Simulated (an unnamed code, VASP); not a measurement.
# Cross-check of SnBi2Te4 between VASP and the unnamed code

One calculation is typed for both programs; each brings its own data sets and cutoff. How far apart do they land? Other levels of theory on this material are compared in a session of their own.

Method: plane waves, with VASP 6.6.1 beside it; single point at PBE, in the unnamed code.

### Step 1. The starting structure

The cell holds 7 atoms: 4 Te, 2 Bi and 1 Sn. Its edges and angles: a = 4.439 Å, b = 4.439 Å, c = 26.222 Å, α = 90.0°, β = 90.0°, γ = 120.0°. It derives from SnBi2Te4. As first built, before any earlier steps moved the atoms (in the runner's words): kind sheets cut from a layered crystal; sheets 1. Vacuum lies along c.

As a file:

```xyz
7
Lattice="4.4391 0.0000 0.0000 -2.2195 3.8443 0.0000 0.0000 0.0000 26.2217" Properties=species:S:1:pos:R:3
Te    2.2195    1.2814   18.7217
Te    0.0000    2.5629   14.9702
Te    0.0000    0.0000   11.2515
Te    2.2195    1.2814    7.5000
Bi    0.0000    0.0000   17.0282
Bi    0.0000    2.5629    9.1936
Sn    2.2195    1.2814   13.1109
```

### Step 2. VASP: single point, PBE

With cell and atoms fixed, the geometry can't cause a difference; cores, projectors, grids and the points listed under the comparison can.

Lines of VASP's logs that name or quote its potential files are left out.

INCAR

```
SYSTEM = SnBi2Te4
PREC = Normal
ENCUT = 350
EDIFF = 1E-06
NELM = 120
ISMEAR = 0
SIGMA = 0.05
LREAL = .FALSE.
ALGO = Normal
GGA = PE
NBANDS = 26
LORBIT = 11
LWAVE = .FALSE.
LCHARG = .FALSE.
KPAR = 4
IDIPOL = 3
LDIPOL = .TRUE.
DIPOL = 0.5 0.5 0.5
LVHAR = .TRUE.
LVACPOTAV = .TRUE.
```

POSCAR

```
SnBi2Te4
1.0
    4.4390673410      0.0000000000      0.0000000000
   -2.2195336710      3.8443450870      0.0000000000
    0.0000000000      0.0000000000     26.2217464644
Te Bi Sn
4 2 1
Direct
    0.6666666670      0.3333333330      0.7139778610
    0.3333333330      0.6666666670      0.5709094190
    0.0000000000      0.0000000000      0.4290905810
    0.6666666670      0.3333333330      0.2860221390
    0.0000000000      0.0000000000      0.6493906070
    0.3333333330      0.6666666670      0.3506093930
    0.6666666670      0.3333333330      0.5000000000
```

KPOINTS

```
Automatic mesh
0
Gamma
9 9 1
0 0 0
```

Potentials, in the order of the species: Te, Bi and Sn (PBE family, release 64).

On the command line:

```
$ mpirun -np 4 vasp_std
```

Numbers of over 12 decimals in the logs are rounded to 6 here.

Log:

```text
[banner, memory and clock lines left out]
running    4 mpi-ranks, on    1 nodes
 distrk:  each k-point on    1 cores,    4 groups
 distr:  one band on    1 cores,    1 groups

 POSCAR found type information on POSCAR TeBiSn
 POSCAR found :  3 types and       7 ions
 LDA part: xc-table for (Slater+PW92), standard interpolation
 POSCAR, INCAR and KPOINTS ok, starting setup
 FFT: planning ... GRIDC
 FFT: planning ... GRID_SOFT
 FFT: planning ... GRID
 WAVECAR not read
 entering main loop
       N       E                     dE             d eps       ncg     rms          rms(c)
DAV:   1     0.197393510325E+03    0.19739E+03   -0.10042E+04   624   0.788E+02
DAV:   2    -0.403709942523E+01   -0.20143E+03   -0.19766E+03   948   0.151E+02
DAV:   3    -0.253551436289E+02   -0.21318E+02   -0.21190E+02   774   0.544E+01
DAV:   4    -0.263014739117E+02   -0.94633E+00   -0.94474E+00   992   0.124E+01
DAV:   5    -0.263194751114E+02   -0.18001E-01   -0.17990E-01   904   0.214E+00    0.831E+00
DAV:   6    -0.259032654953E+02    0.41621E+00   -0.72722E-01   722   0.379E+00    0.574E+00
DAV:   7    -0.259201728614E+02   -0.16907E-01   -0.65484E-01   798   0.363E+00    0.152E+00
DAV:   8    -0.259089898466E+02    0.11183E-01   -0.23075E-01   828   0.235E+00    0.894E-01
DAV:   9    -0.259062623235E+02    0.27275E-02   -0.16585E-02   768   0.651E-01    0.739E-01
DAV:  10    -0.259055847300E+02    0.67759E-03   -0.10474E-02   686   0.389E-01    0.163E-01
DAV:  11    -0.259054459662E+02    0.13876E-03   -0.22532E-03   832   0.237E-01    0.904E-02
DAV:  12    -0.259054802773E+02   -0.34311E-04   -0.50069E-04   786   0.109E-01    0.961E-02
DAV:  13    -0.259054996406E+02   -0.19363E-04   -0.62924E-05   840   0.346E-02    0.383E-02
DAV:  14    -0.259055051532E+02   -0.55126E-05   -0.20364E-05   810   0.207E-02    0.374E-02
DAV:  15    -0.259055069789E+02   -0.18257E-05   -0.78559E-06   672   0.103E-02    0.147E-02
DAV:  16    -0.259055076844E+02   -0.70554E-06   -0.39297E-07   384   0.295E-03
|                                                                             |
|           W    W    AA    RRRRR   N    N  II  N    N   GGGG   !!!           |
|           W    W   A  A   R    R  NN   N  II  NN   N  G    G  !!!           |
|           W    W  A    A  R    R  N N  N  II  N N  N  G       !!!           |
|           W WW W  AAAAAA  RRRRR   N  N N  II  N  N N  G  GGG   !            |
|           WW  WW  A    A  R   R   N   NN  II  N   NN  G    G                |
|           W    W  A    A  R    R  N    N  II  N    N   GGGG   !!!           |
|                                                                             |
|     Did not find any points to average over, which means that no vacuum     |
|     field-free region was found. Please increase the size of  your cell     |
|     in the dimension of the dipole correction to obtain accurate            |
|     workfunction values.                                                    |
|                                                                             |

   1 F= -.25905508E+02 E0= -.25905508E+02  d E =-.530071E-15
```

OUTCAR, selected parts (step 2):

```text
ion  position               nearest neighbor table
   1  0.667  0.333  0.714-   5 3.07   5 3.07   5 3.07
   2  0.333  0.667  0.571-   7 3.17   7 3.17   7 3.17   5 3.29   5 3.29   5 3.29
   3  0.000  0.000  0.429-   7 3.17   7 3.17   7 3.17   6 3.29   6 3.29   6 3.29
   4  0.667  0.333  0.286-   6 3.07   6 3.07   6 3.07
   5  0.000  0.000  0.649-   1 3.07   1 3.07   1 3.07   2 3.29   2 3.29   2 3.29
   6  0.333  0.667  0.351-   4 3.07   4 3.07   4 3.07   3 3.29   3 3.29   3 3.29
   7  0.667  0.333  0.500-   2 3.17   3 3.17   2 3.17   3 3.17   3 3.17   2 3.17

  LATTYP: Found a hexagonal cell.
 ALAT       =     4.4390673410
 C/A-ratio  =     5.9070395761

 Subroutine GETGRP returns: Found 12 space group operations
 (whereof  6 operations were pure point group operations)

The static configuration has the point symmetry C_3v.
 The point group associated with its full space group is D_3d.

 Found     12 irreducible k-points:

   k-points           NKPTS =     12   k-points in BZ     NKDIM =     12   number of bands    NBANDS=     26

   dimension x,y,z NGX =    20 NGY =   20 NGZ =  120
   dimension x,y,z NGXF=    40 NGYF=   40 NGZF=  240

   ENCUT  =  350.0 eV  25.72 Ry    5.07 a.u.   6.77  6.77 40.00*2*pi/ulx,y,z

   NELECT =      38.0000    total number of electrons

 k-points in reciprocal lattice and weights: Automatic mesh
   0.00000000  0.00000000  0.00000000       0.012
   0.11111111  0.00000000  0.00000000       0.074
   0.22222222  0.00000000  0.00000000       0.074
   0.33333333  0.00000000  0.00000000       0.074
   0.44444444  0.00000000  0.00000000       0.074
   0.11111111  0.11111111  0.00000000       0.074
   0.22222222  0.11111111  0.00000000       0.148
   0.33333333  0.11111111  0.00000000       0.148
   0.44444444  0.11111111  0.00000000       0.074
   0.22222222  0.22222222  0.00000000       0.074
   0.33333333  0.22222222  0.00000000       0.148
   0.33333333  0.33333333  0.00000000       0.025

 dipolmoment           0.000000      0.000000      0.000003 electrons x Angstroem

 average (electrostatic) potential at core
       1 -93.6888       2 -93.6118       3 -93.6118       4 -93.6888       5 -67.0578
       6 -67.0578       7 -48.8843

 E-fermi :   0.5625

 k-point     1 :       0.0000    0.0000    0.0000
  band No.  band energies     occupation
    ...
     15      -0.6435      2.00000
     16      -0.6213      2.00000
     17      -0.4695      2.00000
     18      -0.4695      2.00000
     19      -0.0955      2.00000
     20       1.0110      0.00000
     21       1.5324      0.00000
     22       1.5324      0.00000
     23       1.8941      0.00000
     24       1.9425      0.00000
    ...

 k-point     2 :       0.1111    0.0000    0.0000
  band No.  band energies     occupation
    ...
     15      -0.7228      2.00000
     16      -0.4098      2.00000
     17      -0.3855      2.00000
     18      -0.1330      2.00000
     19       0.1416      2.00000
     20       1.2700      0.00000
     21       1.6691      0.00000
     22       1.7022      0.00000
     23       1.9144      0.00000
     24       2.1314      0.00000
    ...

 k-point     3 :       0.2222    0.0000    0.0000
  band No.  band energies     occupation
    ...
     15      -0.9731      2.00000
     16      -0.9395      2.00000
     17      -0.4306      2.00000
     18      -0.3994      2.00000
     19       0.1834      2.00000
     20       1.4945      0.00000
     21       1.9663      0.00000
     22       2.0498      0.00000
     23       2.4154      0.00000
     24       2.5288      0.00000
    ...

  Total        0.8422182      0.8422182      0.9702955     -0.0000000      0.0000000      0.0000000
  in kB        3.0155011      3.0155011      3.4740724     -0.0000000      0.0000000      0.0000000
  external PRESSURE =       3.1683582 kB  Pullay stress =       0.0000000 kB

  energy-cutoff  :      350.00
  volume of cell :      447.48
      direct lattice vectors                 reciprocal lattice vectors
     4.439067341  0.000000000  0.000000000     0.225272546  0.130061165  0.000000000
    -2.219533671  3.844345087  0.000000000     0.000000000  0.260122330  0.000000000
     0.000000000  0.000000000 26.221746464     0.000000000  0.000000000  0.038136285

 POSITION                                       TOTAL-FORCE (eV/Angst)
 -----------------------------------------------------------------------------------
      2.21953      1.28145     18.72175        -0.000000      0.000000      0.087826
     -0.00000      2.56290     14.97024         0.000000     -0.000000      0.035598
      0.00000      0.00000     11.25150         0.000000      0.000000     -0.035598
      2.21953      1.28145      7.50000         0.000000      0.000000     -0.087826
      0.00000      0.00000     17.02816        -0.000000      0.000000     -0.019364
     -0.00000      2.56290      9.19359         0.000000     -0.000000      0.019364
      2.21953      1.28145     13.11087        -0.000000      0.000000     -0.000000
 -----------------------------------------------------------------------------------
    total drift:                               -0.000000     -0.000000      0.000073

  FREE ENERGIE OF THE ION-ELECTRON SYSTEM (eV)
  ---------------------------------------------------
  free  energy   TOTEN  =       -25.9055076844 eV

  energy  without entropy=      -25.9055076844  energy(sigma->0) =      -25.90550768

 vacuum level on the upper side and lower side of the slab         5.417         5.417

 total charge
# of ion       s       p       d       tot
------------------------------------------
    1        1.395   1.936   0.017   3.348
    2        1.380   1.976   0.023   3.379
    3        1.380   1.976   0.023   3.379
    4        1.395   1.936   0.017   3.348
    5        1.807   1.584   0.124   3.516
    6        1.807   1.584   0.124   3.516
    7        1.616   1.035   0.114   2.765
--------------------------------------------------
tot         10.780  12.027   0.443  23.251

[... 3 further parts left out ...]
```

### Step 3. The unnamed code: single point, PBE

The unnamed code runs on its default PAW (the set named soft_2) files.

The same cell, functional, mesh and smearing now go to the unnamed code, which takes its cutoff from its data sets.

input.yaml

```yaml
crystal:
  lattice:
    - [4.439067341, 0.0, 0.0]
    - [-2.219533671, 3.844345087, 0.0]
    - [0.0, 0.0, 26.2217464644]
  atoms:
    - { symbol: Te, position: [0.666666667, 0.333333333, 0.713977861] }
    - { symbol: Te, position: [0.333333333, 0.666666667, 0.570909419] }
    - { symbol: Te, position: [0.0, 0.0, 0.429090581] }
    - { symbol: Te, position: [0.666666667, 0.333333333, 0.286022139] }
    - { symbol: Bi, position: [0.0, 0.0, 0.649390607] }
    - { symbol: Bi, position: [0.333333333, 0.666666667, 0.350609393] }
    - { symbol: Sn, position: [0.666666667, 0.333333333, 0.5] }
hamiltonian:
  xc: pbe
  pseudopotentials: { kind: paw }
kpoints:
  mp_grid: { grid: [9, 9, 1] }
scf:
  occupations: { method: gaussian, width: 0.05 }
  n_extra_bands: 5
efield:
  axis: 3
  dipole_correction: true
  ramp_width: 0.04
output:
  forces: true
  eigenvalues: true
```

On the command line:

```
$ dft run input.yaml --threads 4 --pin off --max-ram 9216MiB --backend cpu --events-out ev --progress --plain --runs-dir out
```

Log:

```text
scf.n_extra_bands = 5 over 54 filled bands (N_el = 108.0): the run solves 59 bands
Engine: dft, aarch64-unknown-linux-gnu
Pseudopotentials: kind: paw
Pseudopotential: Te, paw, valence charge 16, recommended cutoff 420 eV (normal), Te.paw
Pseudopotential: Bi, paw, valence charge 15, recommended cutoff 420 eV (normal), Bi.paw
Pseudopotential: Sn, paw, valence charge 14, recommended cutoff 420 eV (normal), Sn.paw
Functional definition: PBE
  parameter kappa = 0.804
  parameter beta = 0.066725
  exchange = pbe_x(kappa = kappa, mu = beta*pi^2/3)
  correlation = pbe_c(beta = beta)
Crystal: 7 atoms, lattice volume = 447.482 Å³
Basis set: ecut = 420 eV, 8793 PW (Γ), exchange–correlation on 60×60×360 points (8 copies of the dense FFT grid, shifted against one another)
Bands: 59, of which v1, the nominal top of the filled ones, is band 54 counted from 1 (53 counted from 0)
Symmetry: 6 space group operations
k-points: 12 of 81 (time reversal used)
Non-local potential: Te, projectors of the file, l = 0: 2, l = 1: 2, l = 2: 2, l = 3: 2
Non-local potential: Bi, projectors of the file, l = 0: 2, l = 1: 2, l = 2: 2, l = 3: 2
Non-local potential: Sn, projectors of the file, l = 0: 2, l = 1: 2, l = 2: 2, l = 3: 2
PAW form: soft (Blöchl's): semilocal exchange-correlation on the pseudo side does not see the compensation charge
PAW one-centre angular grid: Te, 590 points (default); XC on 64 Gauss nodes
PAW one-centre angular grid: Bi, 590 points (default); XC on 64 Gauss nodes
PAW one-centre angular grid: Sn, 590 points (default); XC on 64 Gauss nodes
Initial density: superposition of atomic densities (neutral atoms: chi_scale 0, normalization atom), corrected by the library's trained network
Initial wavefunctions: pseudopotential atomic-orbital guess
Functional: x = pbe(κ = 0.804, μ = 0.219515), c = pbe(β = 0.066725)
SCF iter   1: F=—  HF=-58738.893972 eV  |F-HF|=—  |Δ(HF+E_count)|=         —  Δρ=1.53e-3  dr2=1.48e-1  ethr=1.77e-3  p=0.000 e·Å  D=4.96e-14 V/Å  ΔV_dip=-0.00 eV  dr2_dipole=2.71e-8  V_vac-E_F(+/−)=4.57/4.57 eV  ⟨swp⟩=8.2  Hψ=3097  notcnv=0
efield: sawtooth ramp at fractional position 0.9800 (placed from the atoms, in the widest stretch of the axis that holds none; the zero of the levels goes with the place), width 0.0400; the density the first Hamiltonian is built on has a dipole p = 0.000 e·Å; the dipole correction subtracts the counter field D = 4.96e-14 V/Å, which shifts the + side's vacuum level by -0.00 eV against the − side's; the planar-averaged density in the ramp window peaks in size at 6.8e-6 e/Å³
preconditioner: auto → Resta (q_TF=auto, 2.153 Å⁻¹)  ε∞=3.5  [insulator: Δε(μ)=0.721 eV  Ē_g=6.913 eV  σ=0.050 eV  W_gap=1.00  n_scr=82 (ndim 8)  ℏωp=10.8 eV  f_vac=0.454  D(μ)=0.00/eV (n_scr^D=0)  ε∞_Penn≈3.5  vacuum switching on, ρ_ref=3.5e-3 e/Å³]
SCF iter   2: F=—  HF=-58738.898882 eV  |F-HF|=—  |Δ(HF+E_count)|=   4.91e-3  Δρ=1.58e-3  dr2=2.22e-1  ethr=1.37e-4  p=0.000 e·Å  D=2.28e-5 V/Å  ΔV_dip=-0.00 eV  dr2_dipole=4.16e-7  V_vac-E_F(+/−)=4.86/4.86 eV  ⟨swp⟩=3.0  Hψ=1026  notcnv=0  defer=12
SCF iter   3: F=—  HF=-58738.883443 eV  |F-HF|=—  |Δ(HF+E_count)|=   1.54e-2  Δρ=3.72e-4  dr2=1.15e-3  ethr=1.37e-4  p=-0.000 e·Å  D=-1.68e-5 V/Å  ΔV_dip=0.00 eV  dr2_dipole=2.78e-7  V_vac-E_F(+/−)=4.71/4.71 eV  ⟨swp⟩=2.1  Hψ=824  notcnv=0  defer=12
SCF iter   4: F=—  HF=-58738.884083 eV  |F-HF|=—  |Δ(HF+E_count)|=   6.40e-4  Δρ=1.32e-4  dr2=1.61e-4  ethr=1.07e-6  p=0.000 e·Å  D=1.06e-4 V/Å  ΔV_dip=-0.00 eV  dr2_dipole=1.16e-5  V_vac-E_F(+/−)=4.73/4.74 eV  ⟨swp⟩=2.4  Hψ=1258  notcnv=0  defer=12
SCF iter   5: F=—  HF=-58738.884121 eV  |F-HF|=—  |Δ(HF+E_count)|=   3.81e-5  Δρ=6.06e-5  dr2=2.18e-4  ethr=1.49e-7  p=-0.001 e·Å  D=-4.09e-4 V/Å  ΔV_dip=0.01 eV  dr2_dipole=1.68e-4  V_vac-E_F(+/−)=4.75/4.74 eV  ⟨swp⟩=2.0  Hψ=859  notcnv=0  defer=12
SCF iter   6: F=—  HF=-58738.884147 eV  |F-HF|=—  |Δ(HF+E_count)|=   2.60e-5  Δρ=6.16e-5  dr2=4.73e-4  ethr=1.49e-7  p=0.002 e·Å  D=6.25e-4 V/Å  ΔV_dip=-0.02 eV  dr2_dipole=3.86e-4  V_vac-E_F(+/−)=4.73/4.75 eV  ⟨swp⟩=2.0  Hψ=808  notcnv=0  defer=12
SCF iter   7: F=—  HF=-58738.884125 eV  |F-HF|=—  |Δ(HF+E_count)|=   2.24e-5  Δρ=1.48e-5  dr2=1.48e-6  ethr=1.49e-7  p=-0.000 e·Å  D=-9.31e-6 V/Å  ΔV_dip=0.00 eV  dr2_dipole=7.42e-8  V_vac-E_F(+/−)=4.74/4.74 eV  ⟨swp⟩=1.8  Hψ=757  notcnv=0  defer=12
SCF iter   8: F=—  HF=-58738.884284 eV  |F-HF|=—  |Δ(HF+E_count)|=   1.59e-4  Δρ=6.92e-6  dr2=3.37e-7  ethr=1.37e-9  p=0.000 e·Å  D=4.84e-7 V/Å  ΔV_dip=-0.00 eV  dr2_dipole=3.69e-14  V_vac-E_F(+/−)=4.75/4.75 eV  ⟨swp⟩=2.0  Hψ=946  notcnv=0  defer=12
SCF iter   9: F=-58738.884284 eV  HF=-58738.884284 eV  |F-HF|=2.55e-8  |Δ(HF+E_count)|=   3.51e-7  Δρ=1.89e-6  dr2=5.55e-8  ethr=9.26e-11  p=-0.000 e·Å  D=-3.24e-6 V/Å  ΔV_dip=0.00 eV  dr2_dipole=1.48e-9  V_vac-E_F(+/−)=4.75/4.75 eV  ⟨swp⟩=11.0  Hψ=3328  notcnv=0
SCF 1 converged in 9 iterations: F = -58738.884284 eV  dr2 = 5.55e-8
  greatest PAW one-centre occupation: 0.998 electrons in one spin orbital (limit 2), on the Te atom at site 0 (counted from 0), in its partial waves of l = 2
SCF converged after 9 iterations
Free energy (F): -58738.884284 eV
Harris-Foulkes:  -58738.884284 eV  (|F-HF|=2.55e-8)
Internal energy: -58738.884284 eV  (E = F + TS)
E sigma→0 (E₀):  -58738.884284 eV
Fermi energy:    2.557444 eV
Dipole field:    D = 0.000031 V/Å  (p = 0.000078 e·Å, saw-weighted, corrected)
Work function:   Φ+ = 4.7456 eV   Φ− = 4.7464 eV
Levels:          The Fermi level and band energies are counted from a zero that moves with the ramp; work functions are not
--- Per-component energies (eV) ---
  E_band       = -2072.859999
  E_kinetic    = 1507.717084
  E_local      = -74458.613717  (includes V_loc(G=0)·N_el)
  E_nonlocal   = -151.225353
  E_hartree    = 37135.959364
  E_xc         = -1182.669901
  E_vxc        = -800.641133  (∫ρ·V_xc dr)
  E_paw        = -44108.181560  (= ΣΔE_a)
  E_vpaw       = -2442.026400  (= ΣTr[D̂ρ^β])
  E_aug_tail   = -0.001619  (compensation charges beyond the density's cutoff)
  E_efield     = 0.000000  (sawtooth field / dipole correction)
  E_vefield    = 0.000000  (∫n·V_field dr)
  E_ewald      = 22518.131417
  E_smearing   = -0.000000  (= −TS)
  E_closure    = 0.000000  (closes the sum)
  Σ components = -58738.884284   (vs F -58738.884284, Δ=0.00e0)
--- Forces (eV/Å), atoms counted from 1 ---
  atom   1  Te     0.00000000     0.00000000     0.07539806
  atom   2  Te     0.00000000     0.00000000     0.03688993
  atom   3  Te     0.00000000    -0.00000000    -0.03685096
  atom   4  Te    -0.00000000    -0.00000000    -0.07544507
  atom   5  Bi     0.00000000    -0.00000000     0.00362745
  atom   6  Bi     0.00000000     0.00000000    -0.00352902
  atom   7  Sn     0.00000000    -0.00000000    -0.00006788
  max |Σ_I F_I| component: 2.25e-5 eV/Å
--- Band table (eV; the first three rows and the last of 12) ---
  k-point 0: bands = [... 50 lower, 1.2836, 1.4335, 1.4335, 1.8187, 2.9169, 3.4344, 3.4344, 3.7979, ... 1 higher]
  k-point 1: bands = [... 50 lower, 1.4886, 1.5162, 1.7708, 2.0432, 3.1798, 3.5768, 3.6037, 3.8181, ... 1 higher]
  k-point 2: bands = [... 50 lower, 0.9610, 1.4719, 1.5021, 2.0849, 3.4028, 3.8666, 3.9532, 4.3238, ... 1 higher]
  k-point 11: bands = [... 50 lower, 0.2914, 1.2805, 1.2805, 1.9568, 3.9729, 3.9729, 4.2637, 5.1916, ... 1 higher]
```

Wall time 8.3 s (4 threads of Arm Neoverse V2, shared host); peak memory 1.1 GiB; 32 s of CPU time.

In the SCF lines HF is the Harris–Foulkes energy and dr2 the Hartree energy of the density residual, in eV; the loop may stop once dr2 is under the threshold and the program's other checks hold. Hψ counts applications of the Hamiltonian.

### Step 4. Differences

Known differences besides the potentials themselves: the data sets hold 108 valence electrons in the unnamed code (default PAW (the set named soft_2) files) and 38 in VASP; the cutoff is 420 eV in the unnamed code and 350 eV in VASP (PREC = Normal); VASP leaves aspherical gradient terms in its spheres out (LASPH is not set), the unnamed code keeps them. Total energies have different zeros and are not compared.

Compared:

```tsv
quantity	unnamed code	VASP	difference
gap on the k mesh (eV)	0.725	0.718	+0.007
```

Forces (eV/Å; atoms numbered as in POSCAR):

```tsv
atom	unnamed code x, y, z	VASP x, y, z
Te1	0.000, 0.000, 0.075	0.000, 0.000, 0.088
Te2	0.000, 0.000, 0.037	0.000, 0.000, 0.036
Te3	0.000, 0.000, -0.037	0.000, 0.000, -0.036
Te4	0.000, 0.000, -0.075	0.000, 0.000, -0.088
Bi5	0.000, 0.000, 0.004	0.000, 0.000, -0.019
Bi6	0.000, 0.000, -0.004	0.000, 0.000, 0.019
Sn7	0.000, 0.000, 0.000	0.000, 0.000, 0.000
```

The forces differ by 8.1 meV/Å r.m.s., which is 27.0 % of the r.m.s. force of 0.03 eV/Å (both taken over all components). A gap on the mesh is an upper bound, since the band edges may lie between its points; neither run holds spin-orbit coupling, which can move the band edges of a compound of Bi.

### Step 5. Summary of results

- difference in gap on the k mesh (single point, PBE): 0.0071 eV
- r.m.s. force difference (single point, PBE): 8.1 meV/Å

**Reading.** The r.m.s. force difference is 8.1 meV/Å (single point, PBE), within the 12 meV/Å picked in this series as the mark of a large difference. 9 further runs of this series are not shown here. Such differences can come from data sets, numerical settings and the points named under the comparisons, not from the functional's error against experiment.

[Lines on the potential files, build, host, timing and source positions are cut from VASP's logs without a mark.]

[Logs are printed without paths, hosts, clocks, repeated set-up lines and the standing remarks that a program may print on its own settings, such as how far it seeks lower states.]

[Hosts, paths, dates, database ids (printed as entryN), source tags and the programs' standing remarks are cut or masked in the printed files.]
